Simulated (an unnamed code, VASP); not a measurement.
**GeS in two plane-wave programs**

Wanted: the spread between two codes on one cell, functional and k mesh. Of the first pair: The structure shown is the start of the unnamed-code relaxation below; VASP solves that cell, so the two are compared at the walk's first step.

Calculated with the unnamed code; plane waves, with VASP 6.6.1 beside it; PBE with D3(BJ).

### Step 1. The structure

The structure is orthorhombic, space group Pnma (No. 62). Conventional cell: a = 10.444 Å, b = 3.608 Å, c = 4.422 Å, α = 90.00°, β = 90.00°, γ = 90.00°. S has 3 Ge at 2.44 Å nearest. Nearest to Ge lie 3 S at 2.44 Å. Farther neighbours and most contacts between anions are not listed.

### Step 2. The unnamed code: relaxation, PBE with D3(BJ)

The unnamed code runs on its PAW soft_1 files.

The two programs are compared at the cell with which this relaxation starts, whose forces are those of its first step.

File input.yaml:

```yaml
crystal:
  lattice:
    - [10.444021241, 0.0, 0.0]
    - [0.0, 3.608007531, 0.0]
    - [0.0, 0.0, 4.422252936]
  atoms:
    - { symbol: S, position: [0.8498007594, 0.25, 0.4944663445] }
    - { symbol: S, position: [0.6501992406, 0.75, -0.0055336555] }
    - { symbol: S, position: [0.3498007594, 0.25, 1.0055336555] }
    - { symbol: S, position: [0.1501992406, 0.75, 0.5055336555] }
    - { symbol: Ge, position: [0.1231353444, 0.25, 0.1400163967] }
    - { symbol: Ge, position: [0.3768646556, 0.75, 0.6400163967] }
    - { symbol: Ge, position: [0.6231353444, 0.25, 0.3599836033] }
    - { symbol: Ge, position: [0.8768646556, 0.75, 0.8599836033] }
kpoints:
  mp_grid: { grid: [6, 12, 12] }
hamiltonian:
  xc: pbe
  dispersion: d3bj
  pseudopotentials: { kind: paw, paw: { folder: soft_1 } }
scf:
  occupations: { method: gaussian, width: 0.02 }
output:
  forces: true
  stress: true
  eigenvalues: true
relax:
  adjacent_minimum: "off"
  f_tol: 0.001
  max_steps: 60
  cell: { stress_tol: 0.01, fix: [a, b, gamma] }
```

Started as:

```sh
$ dft run input.yaml --threads 8 --pin off --max-ram 16384MiB --backend cpu --events-out ev --progress --plain --runs-dir out
```

Numbers of over 12 decimals in the logs are rounded to 6 here.

Output:

```text
Engine: dft, aarch64-unknown-linux-gnu
Pseudopotentials: kind: paw
Pseudopotential: S, paw, valence charge 6, recommended cutoff 420 eV (normal), soft_1/S.paw
Pseudopotential: Ge, paw, valence charge 14, recommended cutoff 420 eV (normal), soft_1/Ge.paw
Functional definition: PBE
  parameter kappa = 0.804
  parameter beta = 0.066725
  exchange = pbe_x(kappa = kappa, mu = beta*pi^2/3)
  correlation = pbe_c(beta = beta)
Crystal: 8 atoms, lattice volume = 166.640 Å³
Basis set: ecut = 420 eV, 3237 PW (Γ), exchange–correlation on 144×50×60 points (8 copies of the dense FFT grid, shifted against one another)
Bands: 48, of which v1, the nominal top of the filled ones, is band 40 counted from 1 (39 counted from 0)
Symmetry: 8 space group operations
Space group: Pnma (ITA 62), of the structure as read, at distance tolerance 5.5e-5 Å
k-points: 196 of 864
Non-local potential: S, projectors of the file, l = 0: 2, l = 1: 2, l = 2: 1
Non-local potential: Ge, projectors of the file, l = 0: 2, l = 1: 2, l = 2: 3, l = 3: 1
PAW form: soft (Blöchl's): semilocal exchange-correlation on the pseudo side does not see the compensation charge
PAW one-centre angular grid: S, 110 points (default); XC on 64 Gauss nodes
PAW one-centre angular grid: Ge, 590 points (default); XC on 64 Gauss nodes
Initial density: superposition of atomic densities (chi_scale 0.1, normalization cell, long waves kept (reshape's long-wave potential 0.02 eV rms))
Initial wavefunctions: pseudopotential atomic-orbital guess
Functional: x = pbe(κ = 0.804, μ = 0.219515), c = pbe(β = 0.066725)
SCF iter   1: F=—  HF=-20793.182618 eV  |F-HF|=—  |Δ(HF+E_count)|=         —  Δρ=2.99e-2  dr2=1.24e0  ethr=3.10e-3  ⟨swp⟩=6.9  Hψ=38556  notcnv=0
preconditioner: auto → Resta (q_TF=auto, 2.414 Å⁻¹)  ε∞=2.9  [insulator: Δε(μ)=1.234 eV  Ē_g=18.511 eV  σ=0.020 eV  W_gap=1.00  n_scr=44 (ndim 8)  ℏωp=25.7 eV  f_vac=0.000  D(μ)=0.00/eV (n_scr^D=0)  ε∞_Penn≈2.9]
SCF iter   2: F=—  HF=-20792.953384 eV  |F-HF|=—  |Δ(HF+E_count)|=   2.29e-1  Δρ=1.56e-2  dr2=3.22e-1  ethr=1.55e-3  ⟨swp⟩=2.0  Hψ=11955  notcnv=0  defer=589
SCF iter   3: F=—  HF=-20792.919412 eV  |F-HF|=—  |Δ(HF+E_count)|=   3.40e-2  Δρ=2.70e-3  dr2=1.06e-2  ethr=4.03e-4  ⟨swp⟩=3.1  Hψ=17677  notcnv=0  defer=589
SCF iter   4: F=—  HF=-20792.916054 eV  |F-HF|=—  |Δ(HF+E_count)|=   3.36e-3  Δρ=1.09e-3  dr2=1.77e-3  ethr=1.33e-5  ⟨swp⟩=2.0  Hψ=17643  notcnv=0  defer=589
SCF iter   5: F=—  HF=-20792.916713 eV  |F-HF|=—  |Δ(HF+E_count)|=   6.59e-4  Δρ=3.35e-4  dr2=1.83e-4  ethr=2.21e-6  ⟨swp⟩=2.0  Hψ=16667  notcnv=0  defer=589
SCF iter   6: F=—  HF=-20792.916841 eV  |F-HF|=—  |Δ(HF+E_count)|=   1.28e-4  Δρ=1.23e-4  dr2=2.16e-5  ethr=2.29e-7  ⟨swp⟩=2.8  Hψ=15789  notcnv=0  defer=589
SCF iter   7: F=—  HF=-20792.917015 eV  |F-HF|=—  |Δ(HF+E_count)|=   1.74e-4  Δρ=2.89e-5  dr2=1.65e-6  ethr=2.69e-8  ⟨swp⟩=2.0  Hψ=13328  notcnv=0  defer=589
SCF iter   8: F=-20792.917016 eV  HF=-20792.917016 eV  |F-HF|=7.08e-8  |Δ(HF+E_count)|=   1.32e-6  Δρ=7.13e-6  dr2=6.79e-8  ethr=1.25e-10  ⟨swp⟩=10.6  Hψ=49306  notcnv=0
[...]
Basis set: ecut = 420 eV, 3289 PW (Γ), exchange–correlation on 144×50×64 points (8 copies of the dense FFT grid, shifted against one another)
Initial wavefunctions: pseudopotential atomic-orbital guess (no wavefunctions were taken with the density)
iter 1 solved again at ethr=5.43e-7 eV; its pass at ethr=3.10e-3 eV (dr2=4.35e-4 eV) is discarded
SCF iter   1: F=—  HF=-20792.928120 eV  |F-HF|=—  |Δ(HF+E_count)|=         —  Δρ=5.33e-5  dr2=1.83e-7  ethr=5.43e-7  ⟨swp⟩=3.5  Hψ=63065  notcnv=0
eigensolver tolerance schedule: the retry pair's looser diagonalisation over-reported the residual by 2368.18 of it (diagonalisation noise at 0.71 of the residual, at the tolerance the schedule requests for it); recorded, not acted on — ethr = c·dr2/N_el stays at c = 1.0e-1
SCF iter   2: F=—  HF=-20792.928232 eV  |F-HF|=—  |Δ(HF+E_count)|=   1.13e-4  Δρ=2.72e-5  dr2=6.29e-8  ethr=2.29e-10  ⟨swp⟩=3.3  Hψ=20096  notcnv=0
SCF iter   3: F=—  HF=-20792.928246 eV  |F-HF|=—  |Δ(HF+E_count)|=   1.38e-5  Δρ=6.91e-6  dr2=5.06e-9  ethr=7.87e-11  ⟨swp⟩=3.0  Hψ=17248  notcnv=0
SCF iter   4: F=—  HF=-20792.928247 eV  |F-HF|=—  |Δ(HF+E_count)|=   9.17e-7  Δρ=4.85e-7  dr2=2.33e-10  ethr=6.32e-12  ⟨swp⟩=2.0  Hψ=17248  notcnv=0
SCF iter   5: F=—  HF=-20792.928247 eV  |F-HF|=—  |Δ(HF+E_count)|=  4.18e-10  Δρ=7.84e-8  dr2=9.75e-12  ethr=1.00e-12  ⟨swp⟩=2.4  Hψ=12614  notcnv=0
SCF iter   6: F=-20792.928247 eV  HF=-20792.928247 eV  |F-HF|=7.28e-12  |Δ(HF+E_count)|=  7.28e-12  Δρ=2.54e-8  dr2=4.20e-13  ethr=1.00e-12  ⟨swp⟩=6.1  Hψ=39930  notcnv=0
WARN: dispersion: an atom stands within reach of a switch of its C6 between two reference coordination numbers of its element: through that C6 alone, e_disp changes by 0.025 eV or more while the distances to its neighbours run over a stretch of 0.05 Å that contains this geometry (sites counted from 0 in the run's list of atoms or, in a supercell that it derives, in that cell's: here a list of 8) — site 4 (Ge): coordination number 3.356 (about 3.16 to 3.55 with every neighbour 0.05 Å farther or nearer), switch near 3.408 between the references 2.919 (weight 0.60) and 3.897 (weight 0.40), e_disp changing by some 0.03 eV; [rest of the remark cut]
SCF 7 converged in 6 iterations: F = -20792.928247 eV  dr2 = 4.20e-13
relax step   7: F+E_penalty+E_count = -20792.92824703 eV  Δ(F+E_penalty+E_count) = -4.568e-4 eV  max|allowed force component| = 6.144e-4 eV/Å  Δτ_max = 0.0000 Å  P = +1.050 GPa  Ω = 169.312 Å³  fix = [a, b, gamma]  reactions: a +1.750, b +1.399 GPa  stress off target by 7.82e-5 GPa on what of the cell is left free  SCF on the basis re-selected at this cell (its energy is not comparable with the rows above)  (6 SCF iters)
basis re-selected at this cell: Δ(F+E_penalty+E_count) = -4.568e-4 eV, ΔP = +0.001 GPa vs the last step (what re-selecting the basis moved, of the pressure what is left beyond the Pulay correction that the steps carried, after the strain that the cell walked since its last selection, with what the two solves' SCF thresholds leave and, on support functions, any second-order correction that the steps lacked; it is no measure of the basis error at this ecutwfc). The dense FFT grid was sized anew with the basis: this SCF ran on 72×25×32 points, the steps before it on 72×25×30, so part of this shift can come from that change (see relax.cell in the input reference). [rest of the remark cut]
SCF converged after 6 iterations
Free energy (F): -20792.928247 eV
Harris-Foulkes:  -20792.928247 eV  (|F-HF|=7.28e-12)
Internal energy: -20792.928247 eV  (E = F + TS)
E sigma→0 (E₀):  -20792.928247 eV
Fermi energy:    7.752411 eV
--- Per-component energies (eV) ---
  E_band       = -628.774641
  E_kinetic    = 785.241151
  E_local      = -9521.276519  (includes V_loc(G=0)·N_el)
  E_nonlocal   = 990.007728
  E_hartree    = 4434.291459
  E_xc         = -642.627469
  E_vxc        = -590.295728  (∫ρ·V_xc dr)
  E_paw        = -10463.072179  (= ΣΔE_a)
  E_vpaw       = -1161.034262  (= ΣTr[D̂ρ^β])
  E_aug_tail   = 0.000072  (compensation charges beyond the density's cutoff)
  E_ewald      = -6372.881502
  E_disp       = -2.610987  (pairwise vdW)
  E_smearing   = -0.000000  (= −TS)
  E_closure    = -0.000000  (closes the sum)
  Σ components = -20792.928247   (vs F -20792.928247, Δ=0.00e0)
--- Forces (eV/Å), atoms counted from 1 ---
  atom   1  S      0.00037627    -0.00000000     0.00057449
  atom   2  S     -0.00037627    -0.00000000     0.00057449
  atom   3  S      0.00037627     0.00000000    -0.00057449
  atom   4  S     -0.00037627     0.00000000    -0.00057449
  atom   5  Ge     0.00045778    -0.00000000     0.00061443
  atom   6  Ge    -0.00045778    -0.00000000     0.00061443
  atom   7  Ge     0.00045778     0.00000000    -0.00061443
  atom   8  Ge    -0.00045778     0.00000000    -0.00061443
  max |Σ_I F_I| component: 0.00e0 eV/Å
--- Stress (GPa, compression-positive) ---
        1.750316       0.000000      -0.000000
        0.000000       1.398905      -0.000000
       -0.000000      -0.000000      -0.000078
  P = ⅓ Tr σ = 1.0497 GPa (10.497 kbar)
--- Band table (eV; the first three rows and the last of 196) ---
  k-point 0: bands = [... 36 lower, 5.6846, 6.1646, 6.5384, 7.1536, 8.5669, 9.8041, 10.0589, 10.1544, ... 4 higher]
  k-point 1: bands = [... 36 lower, 5.6733, 6.0279, 6.6303, 7.1482, 8.5706, 9.8987, 9.9552, 10.0760, ... 4 higher]
  k-point 2: bands = [... 36 lower, 5.6359, 5.7163, 6.8688, 7.0894, 8.6529, 9.5312, 10.0110, 10.0392, ... 4 higher]
  k-point 195: bands = [... 36 lower, 5.8468, 5.8468, 5.8468, 5.8468, 10.0569, 10.0569, 10.0569, 10.0569, ... 4 higher]
--- Relaxed structure (6 steps of the walk, 6 accepted, 1 SCFs on fresh bases) ---
  F+E_penalty+E_count = -20792.92824703 eV   max|allowed force component| = 6.144e-4 eV/Å   (the final SCF, on the basis selected at the relaxed cell)
  cell:  # Å, volume = 169.3123 Å³
    - [10.444021241, 0, 0]
    - [0, 3.608007531, 0]
    - [0, 0, 4.493175]
  atoms:
    - { symbol: S, position: [0.850126, 0.25, 0.494322] }
    - { symbol: S, position: [0.649874, 0.75, -0.00567751] }
    - { symbol: S, position: [0.350126, 0.25, 1.005678] }
    - { symbol: S, position: [0.149874, 0.75, 0.505678] }
    - { symbol: Ge, position: [0.121920, 0.25, 0.144761] }
    - { symbol: Ge, position: [0.378080, 0.75, 0.644761] }
    - { symbol: Ge, position: [0.621920, 0.25, 0.355239] }
    - { symbol: Ge, position: [0.878080, 0.75, 0.855239] }
```

Wall time 75 s (8 threads of Arm Neoverse V2, shared host); peak memory 1.4 GiB.

### Step 3. VASP: single point, PBE with D3(BJ), start cell, pair 1

The same cell, functional, mesh and smearing now go to VASP, with its own data sets.

Lines of VASP's logs that name or quote its potential files are left out.

File INCAR:

```
SYSTEM = GeS
PREC = Accurate
ENCUT = 410
EDIFF = 1E-06
NELM = 120
ISMEAR = 0
SIGMA = 0.02
LREAL = .FALSE.
ALGO = Normal
GGA = PE
IVDW = 12
NBANDS = 49
LORBIT = 11
LWAVE = .FALSE.
LCHARG = .FALSE.
ISIF = 2
LASPH = .TRUE.
GGA_COMPAT = .FALSE.
EFERMI = MIDGAP
KPAR = 2
```

File POSCAR:

```
GeS
1.0
   10.4440210000      0.0000000000      0.0000000000
    0.0000000000      3.6080080000      0.0000000000
    0.0000000000      0.0000000000      4.4222530000
S Ge
4 4
Direct
    0.8498007616      0.2500000000      0.4944662822
    0.6501992863      0.7500000000      0.9944663953
    0.3498008095      0.2500000000      0.0055336047
    0.1501992384      0.7500000000      0.5055337178
    0.1231353326      0.2500000000      0.1400164124
    0.3768646195      0.7500000000      0.6400162994
    0.6231353805      0.2500000000      0.3599837006
    0.8768646674      0.7500000000      0.8599835876
```

File KPOINTS:

```
Automatic mesh
0
Gamma
6 12 12
0 0 0
```

PAW data sets: S and Ge_d (PBE family, release 64).

Started as:

```sh
$ mpirun -np 2 vasp_std
```

Output:

```text
[banner, memory and clock lines left out]
running    2 mpi-ranks, on    1 nodes
 distrk:  each k-point on    1 cores,    2 groups
 distr:  one band on    1 cores,    1 groups

 POSCAR found type information on POSCAR S Ge
 POSCAR found :  2 types and       8 ions
 LDA part: xc-table for (Slater+PW92), standard interpolation
 POSCAR, INCAR and KPOINTS ok, starting setup
 FFT: planning ... GRIDC
 FFT: planning ... GRID_SOFT
 FFT: planning ... GRID
 WAVECAR not read
 entering main loop
       N       E                     dE             d eps       ncg     rms          rms(c)
DAV:   1     0.854228228227E+03    0.85423E+03   -0.32094E+04 24223   0.322E+03
DAV:   2     0.132252706931E+03   -0.72198E+03   -0.69176E+03 19224   0.880E+02
DAV:   3    -0.245738636273E+02   -0.15683E+03   -0.15000E+03 22577   0.215E+02
DAV:   4    -0.369435508243E+02   -0.12370E+02   -0.12201E+02 23269   0.678E+01
DAV:   5    -0.373534769101E+02   -0.40993E+00   -0.40888E+00 22822   0.126E+01    0.133E+01
DAV:   6    -0.366050064235E+02    0.74847E+00   -0.15821E+00 27578   0.652E+00    0.872E+00
DAV:   7    -0.366025104001E+02    0.24960E-02   -0.65030E-01 24780   0.289E+00    0.190E+00
DAV:   8    -0.365923351631E+02    0.10175E-01   -0.77434E-02 26579   0.192E+00    0.408E-01
DAV:   9    -0.365928177918E+02   -0.48263E-03   -0.10087E-02 22729   0.613E-01    0.158E-01
DAV:  10    -0.365929239556E+02   -0.10616E-03   -0.90887E-04 25681   0.152E-01    0.722E-02
DAV:  11    -0.365929825753E+02   -0.58620E-04   -0.93495E-05 26128   0.676E-02    0.230E-02
DAV:  12    -0.365929843787E+02   -0.18034E-05   -0.24446E-05 20649   0.230E-02    0.947E-03
DAV:  13    -0.365929863496E+02   -0.19709E-05   -0.76056E-06 19711   0.187E-02    0.349E-03
DAV:  14    -0.365929862981E+02    0.51450E-07   -0.11605E-06 14139   0.873E-03
   1 F= -.39211885E+02 E0= -.39211885E+02  d E =0.000000E+00
```

Hardware: 2 MPI ranks of Intel Xeon Platinum 8488C (Sapphire Rapids), shared host.

[end of part 1 of 2]

[Lines on the potential files, build, host, timing and source positions are cut from VASP's logs without a mark.]

[Logs are printed without paths, hosts, clocks, repeated set-up lines and the standing remarks that a program may print on its own settings, such as how far it seeks lower states.]

[Hosts, paths, dates, database ids (printed as entryN), source tags and the programs' standing remarks are cut or masked in the printed files.]

[VASP runs that did not converge can be left out without a line of their own.]
